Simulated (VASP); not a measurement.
# CuF2 (I4/mmm) in VASP: settings compared, part 2 of 3

VASP 6.6.1. Earlier steps stand in the parts before.

### Step 4. Single point, PBEsol

Input file INCAR:

```
PREC = Accurate ; ENCUT = 600
EDIFF = 1E-6 ; ISMEAR = 1
SIGMA = 0.3 ; LREAL = False
LASPH = True ; NELM = 120
ALGO = Normal ; ISIF = 2
LWAVE = False ; LCHARG = False
GGA = PS ; NBANDS = 20
GGA_COMPAT = False
```

Input file KPOINTS:

```
Automatic mesh
0
Gamma
  7 7 7
```

Input file POSCAR:

```
CuF2
1.0
   -1.8663990000      1.8663990000      5.9669310000
    1.8663990000     -1.8663990000      5.9669310000
    1.8663990000      1.8663990000     -5.9669310000
Cu F
1 2
Direct
    0.0000000000      0.0000000000      0.0000000000
    0.5000000000      0.0000000000      0.5000000000
    0.0000000000      0.5000000000      0.5000000000
```

Potentials or basis: VASP PAW PBE potentials, release 64 (Cu, F).

Command:

```console
cat potpaw_PBE.64/Cu/POTCAR potpaw_PBE.64/F/POTCAR > POTCAR
mpirun -np 1 vasp_std > vasp.out
```

OUTCAR:

```text
PREC = Accurate
   ENCUT = 600
   EDIFF = 1E-6
   ISMEAR = 1
   LREAL = False
   LASPH = True
   NELM = 120
   ISIF = 2
   GGA = PS

 ion  position               nearest neighbor table
   1  0.000  0.000  0.000-   2 1.87   3 1.87   3 1.87   2 1.87
   2  0.500  0.000  0.500-   1 1.87   1 1.87
   3  0.000  0.500  0.500-   1 1.87   1 1.87

  LATTYP: Found a body centered tetragonal cell.
 ALAT       =     3.7327980000
 C/A-ratio  =     3.1970286096

  Lattice vectors:

 A1 = (  -1.8663990000,   1.8663990000,   5.9669310000)
 A2 = (   1.8663990000,  -1.8663990000,   5.9669310000)
 A3 = (   1.8663990000,   1.8663990000,  -5.9669310000)

Analysis of symmetry for initial positions (statically):
=====================================================================
 Subroutine PRICEL returns:
 Original cell was already a primitive cell.

 Routine SETGRP: Setting up the symmetry group for a
 body centered tetragonal supercell.

 Subroutine GETGRP returns: Found 16 space group operations
 (whereof 16 operations were pure point group operations)
 out of a pool of 16 trial point group operations.

The static configuration has the point symmetry D_4h.

Analysis of symmetry for dynamics (positions and initial velocities):
=====================================================================
 Subroutine PRICEL returns:
 Original cell was already a primitive cell.

 Routine SETGRP: Setting up the symmetry group for a
 body centered tetragonal supercell.

 Subroutine GETGRP returns: Found 16 space group operations
 (whereof 16 operations were pure point group operations)
 out of a pool of 16 trial point group operations.

The dynamic configuration has the point symmetry D_4h.

 Subroutine INISYM returns: Found 16 space group operations
 (whereof 16 operations are pure point group operations),
 and found     1 'primitive' translations

----------------------------------------------------------------------------------------

                                     Primitive cell

  volume of cell :      83.1419

  direct lattice vectors                    reciprocal lattice vectors
    -1.866399000  1.866399000  5.966931000     0.000000000  0.267895557  0.083795170
     1.866399000 -1.866399000  5.966931000     0.267895557  0.000000000  0.083795170
     1.866399000  1.866399000 -5.966931000     0.267895557  0.267895557  0.000000000

  length of vectors
     6.524657540  6.524657540  6.524657540     0.280694959  0.280694959  0.378861530

  position of ions in fractional coordinates (direct lattice)
     0.000000000  0.000000000  0.000000000
     0.500000000  0.000000000  0.500000000
     0.000000000  0.500000000  0.500000000

  ion indices of the primitive-cell ions
   primitive index   ion index
                 1           1
                 2           2
                 3           3

----------------------------------------------------------------------------------------

 KPOINTS: Automatic mesh

Automatic generation of k-mesh.
 Grid dimensions read from file:
 generate k-points for:    7    7    7

 Generating k-lattice:

  Cartesian coordinates                     Fractional coordinates (reciprocal lattice)
     0.000000000  0.038270794  0.011970739     0.142857143  0.000000000  0.000000000
     0.038270794  0.000000000  0.011970739     0.000000000  0.142857143  0.000000000
     0.038270794  0.038270794  0.000000000     0.000000000  0.000000000  0.142857143

  Length of vectors
     0.040099280  0.040099280  0.054123076

  Shift w.r.t. Gamma in fractional coordinates (k-lattice)
     0.000000000  0.000000000  0.000000000

 Subroutine IBZKPT returns following result:
 ===========================================

 Found     40 irreducible k-points:

 Following reciprocal coordinates:
            Coordinates               Weight
  0.000000  0.000000  0.000000      1.000000
  0.142857 -0.000000  0.000000      8.000000
  0.285714  0.000000  0.000000      8.000000
  0.428571 -0.000000  0.000000      8.000000
  0.142857  0.142857  0.000000      8.000000
  0.285714  0.142857  0.000000     16.000000
[... 16 lines left out ...]
 -0.142857  0.285714  0.142857      8.000000
 -0.428571  0.428571  0.142857      8.000000
 [... further k-points ...]
   k-points           NKPTS =     40   k-points in BZ     NKDIM =     40   number of bands    NBANDS=     20
   number of dos      NEDOS =    301   number of ions     NIONS =      3
   total plane-waves  NPLWV = 157464
   dimension x,y,z NGX =    54 NGY =   54 NGZ =   54
   dimension x,y,z NGXF=   108 NGYF=  108 NGZF=  108
   ions per type =               1   2
   NGX,Y,Z   is equivalent  to a cutoff of  13.76, 13.76, 13.76 a.u.
   NGXF,Y,Z  is equivalent  to a cutoff of  27.52, 27.52, 27.52 a.u.
 SYSTEM =  unknown system
   PREC   = accura    normal or accurate (medium, high low for compatibility)
   ISTART =      0    job   : 0-new  1-cont  2-samecut
   ICHARG =      2    charge: 1-file 2-atom 10-const
   ISPIN  =      1    spin polarized calculation?
   LNONCOLLINEAR =      F non collinear calculations
   LSORBIT =      F    spin-orbit coupling
   LASPH  =      T    aspherical Exc in radial PAW
   ENCUT  =  600.0 eV  44.10 Ry    6.64 a.u.  13.03 13.03 13.03*2*pi/ulx,y,z
   NELM   =    120;   NELMIN=  2; NELMDL= -5     # of ELM steps
   EDIFF  = 0.1E-05   stopping-criterion for ELM
   LREAL  =      F    real-space projection
   EDIFFG = 0.1E-04   stopping-criterion for IOM
   NSW    =      0    number of steps for IOM
   IBRION =     -1    ionic relax: 0-MD 1-quasi-New 2-CG
   NFREE  =      0    steps in history (QN), initial steepest desc. (CG)
   ISIF   =      2    stress and relaxation
   ISYM   =      2    0-nonsym 1-usesym 2-fastsym
   POTIM  = 0.5000    time-step for ionic-motion
   TEBEG  =    0.0;   TEEND  =   0.0 temperature during run
   PSTRESS=    0.0 pullay stress
   NELECT =      25.0000    total number of electrons
   NUPDOWN=      -1.0000    fix difference up-down
   EMIN   =  10.00;   EMAX   =-10.00  energy-range for DOS
   EFERMI =   0.00;   METHOD = LEGACY
   ISMEAR =     1;   SIGMA  =   0.30  broadening in eV -4-tet -1-fermi 0-gaus
   EFERMI_NEDOS =   21; number of points for ismear=-14 and -15
   IALGO  =     38    algorithm
   IMIX   =      4    mixing-type and parameters
     AMIX     =   0.40;   BMIX     =  1.00
     AMIX_MAG =   1.60;   BMIX_MAG =  1.00
  volume/ion in A,a.u.               =      27.71       187.02
  Fermi-wavevector in a.u.,A,eV,Ry     =   1.096768  2.072591 16.366454  1.202900
  Thomas-Fermi vector in A             =   2.233116
   LORBIT       =      0    0 simple, 1 ext, 2 COOP (PROOUT), +10 PAW based schemes
   GGA     = PS    functional components
   LHFCALC =     F    Hartree Fock is set to
   AEXX    =    0.0000 exact exchange contribution
   IVDW    =     0    specifies the selected vdW correction
   LEPSILON=     F    determine dielectric tensor
   LRPA    =     F    only Hartree local field effects (RPA)
 non-spin polarized calculation
 Methfessel and Paxton  Order N= 1 SIGMA  =   0.30
  energy-cutoff  :      600.00
  volume of cell :       83.14
 maximum number of plane-waves:      2816
 NGX is ok and might be reduce to    54
   NGX = 27   NGY = 27   NGZ = 27

 number of electron      25.0000000 magnetization

 Free energy of the ion-electron system (eV)
  ---------------------------------------------------
  ext. energy  EPLUGINS =         0.00000000
  ---------------------------------------------------
  free energy    TOTEN  =       -12.23477833 eV

  energy without entropy =      -12.24443397  energy(sigma->0) =      -12.23799688

 E-fermi :  -3.4265     XC(G=0):  -5.6016

 val. band max:       -3.5447763519   @ k =  -0.4286   0.4286   0.2857
 cond. band min:      -3.2333421501   @ k =  -0.2857   0.2857   0.1429
 fundamental gap:      0.3114342018
 Fermi energy:        -3.4264918454

 k-point     1 :       0.0000    0.0000    0.0000
  band No.  band energies     occupation
      1     -25.8002      2.00000
      2     -25.0824      2.00000
      3      -8.4598      2.00000
      4      -8.4598      2.00000
      5      -7.0417      2.00000
      6      -5.9554      2.00000
[... 12 lines left out ...]
     19      11.6774      0.00000
[... 513 lines left out ...]
      4      -9.2749      2.00000
      5      -8.0533      2.00000
      6      -7.1566      2.00000
[... 12 lines left out ...]
     19      10.0701      0.00000
     20      10.1968      0.00000

 [... further k-points ...]

------------------------ aborting loop because EDIFF is reached ----------------------------------------

  FORCE on cell =-STRESS in cart. coord.  units (eV):
  Direction    XX          YY          ZZ          XY          YZ          ZX
  --------------------------------------------------------------------------------------
  -------------------------------------------------------------------------------------
  Total       -0.8338350     -0.8338350     -0.1035142      0.0000000      0.0000000      0.0000000
  in kB      -16.0683293    -16.0683293     -1.9947593      0.0000000      0.0000000      0.0000000
  external PRESSURE =     -11.3771393 kB  Pullay stress =       0.0000000 kB

 VOLUME and BASIS-vectors are now :
 -----------------------------------------------------------------------------
  energy-cutoff  :      600.00
  volume of cell :       83.14
      direct lattice vectors                 reciprocal lattice vectors
    -1.866399000  1.866399000  5.966931000     0.000000000  0.267895557  0.083795170
     1.866399000 -1.866399000  5.966931000     0.267895557  0.000000000  0.083795170
     1.866399000  1.866399000 -5.966931000     0.267895557  0.267895557  0.000000000

 POSITION                                       TOTAL-FORCE (eV/Angst)
 -----------------------------------------------------------------------------------
      0.00000      0.00000      0.00000        -0.000000      0.000000     -0.000000
      0.00000      1.86640      0.00000         0.000000     -0.000000      0.000000
      1.86640      0.00000      0.00000        -0.000000      0.000000     -0.000000
 -----------------------------------------------------------------------------------
    total drift:                                0.000000      0.000000     -0.000000

  FREE ENERGIE OF THE ION-ELECTRON SYSTEM (eV)
  ---------------------------------------------------
  free  energy   TOTEN  =       -12.2347783271 eV

  energy  without entropy=      -12.2444339735  energy(sigma->0) =      -12.23799688
```

OSZICAR:

```text
N       E                     dE             d eps       ncg     rms          rms(c)
DAV:   1     0.258151860168E+03    0.25815E+03   -0.12477E+04  1604   0.141E+03
DAV:   2     0.172565042599E+02   -0.24090E+03   -0.22018E+03  1796   0.344E+02
DAV:   3    -0.144626413582E+02   -0.31719E+02   -0.31168E+02  1968   0.136E+02
DAV:   4    -0.155157325768E+02   -0.10531E+01   -0.10513E+01  1892   0.258E+01
DAV:   5    -0.155462562407E+02   -0.30524E-01   -0.30522E-01  1984   0.450E+00    0.113E+01
DAV:   6    -0.129340044645E+02    0.26123E+01   -0.24192E+01  2144   0.910E+01    0.633E+00
DAV:   7    -0.122902224207E+02    0.64378E+00   -0.30901E+00  1844   0.750E+01    0.223E+00
DAV:   8    -0.122528178923E+02    0.37405E-01   -0.52581E-01  2312   0.722E+00    0.873E-01
DAV:   9    -0.122309941925E+02    0.21824E-01   -0.43352E-02  2332   0.503E+00    0.194E-01
DAV:  10    -0.122330610392E+02   -0.20668E-02   -0.80470E-03  1984   0.137E+00    0.101E-01
DAV:  11    -0.122348116097E+02   -0.17506E-02   -0.21601E-03  1936   0.543E-01    0.913E-02
DAV:  12    -0.122347866245E+02    0.24985E-04   -0.71741E-04  2104   0.457E-01    0.291E-02
DAV:  13    -0.122348128176E+02   -0.26193E-04   -0.15491E-04  2000   0.199E-01    0.450E-02
DAV:  14    -0.122347773124E+02    0.35505E-04   -0.11195E-04  2084   0.186E-01    0.167E-03
DAV:  15    -0.122347783457E+02   -0.10332E-05   -0.98105E-06  1792   0.237E-02    0.274E-03
DAV:  16    -0.122347783271E+02    0.18584E-07   -0.94219E-08  1452   0.783E-03
   1 F= -.12234778E+02 E0= -.12237997E+02  d E =0.965565E-02
```

Run time: 6.7 min. Hardware: 1 thread of Intel Xeon 8259CL, shared host; peak memory 0.42 GiB.

What came out:

- Free energy: -12.2348 eV
- Pressure: -1.1 GPa
- Band gap on the k mesh: zero (an odd number of electrons rules out a gap without spin polarisation)

Stress tensor (GPa, compression positive):
```
-1.61  0.00  0.00
 0.00 -1.61  0.00
 0.00  0.00 -0.20
```

Caveat: so wide a smearing shifts energies and pressures; the PAW data sets were made with another functional, which shifts forces and pressure a little; an odd number of electrons without spin polarisation forces a metal; a magnetic or distorted state may lie lower. With open d or f shells a metallic result of PBEsol can be an artefact of self-interaction; +U or a hybrid may open a gap.

[end of part 2 of 3]
